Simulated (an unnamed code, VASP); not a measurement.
**Two plane-wave programs on NaAl3**

Contents of INCAR:

```
ALGO = Normal
EDIFF = 1E-7
ENCUT = 520
GGA = PE
ISIF = 2
ISMEAR = -1
LASPH = True
LCHARG = False
LREAL = False
LWAVE = False
NBANDS = 16
NELM = 60
PREC = Accurate
SIGMA = 0.05
```

File KPOINTS:

```
k-points
0
Gamma
  9 9 9
```

File POSCAR:

```
NaAl3
1.0
   -2.1877210000      2.1877210000      3.9802060000
    2.1877210000     -2.1877210000      3.9802060000
    2.1877210000      2.1877210000     -3.9802060000
Al Na
3 1
Direct
    0.4919170000      0.4985510000     -0.0118480000
    0.2517960000      0.7467570000      0.4972820000
    0.7560210000      0.2498890000      0.5138380000
    0.0082170000     -0.0009180000      0.0073720000
```

File input.yaml:

```yaml
crystal:
  lattice:
    - [-2.187721, 2.187721, 3.980206]
    - [2.187721, -2.187721, 3.980206]
    - [2.187721, 2.187721, -3.980206]
  atoms:
    - { symbol: Al, position: [0.491917, 0.498551, -0.011848] }
    - { symbol: Al, position: [0.251796, 0.746757, 0.497282] }
    - { symbol: Al, position: [0.756021, 0.249889, 0.513838] }
    - { symbol: Na, position: [0.008217, -0.000918, 0.007372] }
hamiltonian:
  xc: pbe
  pseudopotentials: { kind: paw }
kpoints:
  mp_grid: { grid: [9, 9, 9] }
scf:
  occupations: { method: fermi_dirac, width: 0.05 }
output:
  forces: true
  stress: true
  eigenvalues: true
```

Change from the starting cell: atoms moved at random, drawn with an rms of 0.05 Å.

Alike in both runs: task single point; functional PBE; k mesh 9 × 9 × 9; occupations fermi-dirac, width 0.05 eV; no spin polarisation.

|  | VASP | unnamed code |
| --- | --- | --- |
| version | VASP 6.6.1 | unnamed code |
| potentials or method | VASP PAW PBE potentials, release 64 (Al, Na_pv) | unnamed-code PAW |
| plane-wave cutoff (eV) | 520 | 420 |
| valence electrons in the cell | 16 | 18 |

The unnamed code gave:

* gap on the k mesh at the Fermi level (eV): none
* pressure (GPa): 0.0
* largest component of the traceless stress (GPa): 0.82
* rms of the force components (eV/Å): 0.091

Q: Which values does VASP return?

A: gap on the k mesh at the Fermi level (eV): none; pressure (GPa): 0.0; largest component of the traceless stress (GPa): 0.82; rms of the force components (eV/Å): 0.092.

Atom by atom the forces differ by 0.000 eV/Å (rms over components). A gap of «none» marks a metal or a gap that the smearing closes. The functional is the same, so the differences come from potentials, cutoffs and numerics. The two sets of potentials don't hold the same shells in valence.

Run times:

|  | VASP | unnamed code |
| --- | --- | --- |
| wall time | not given | 19 s |
| run on | 1 core | 2 threads |
| processor | Intel Xeon Platinum 8488C (Sapphire Rapids) | Arm Neoverse V2 |
| launch command | `mpirun -np 1 vasp_std > vasp.out` | `dft run input.yaml --threads 2 --pin off --max-ram 5120MiB --backend cpu --events-out ev --progress --plain --runs-dir out` |

Each time is that of a single run on a shared host, so it is rough. A run may also have computed things that aren't shown. The unnamed code was a development build.
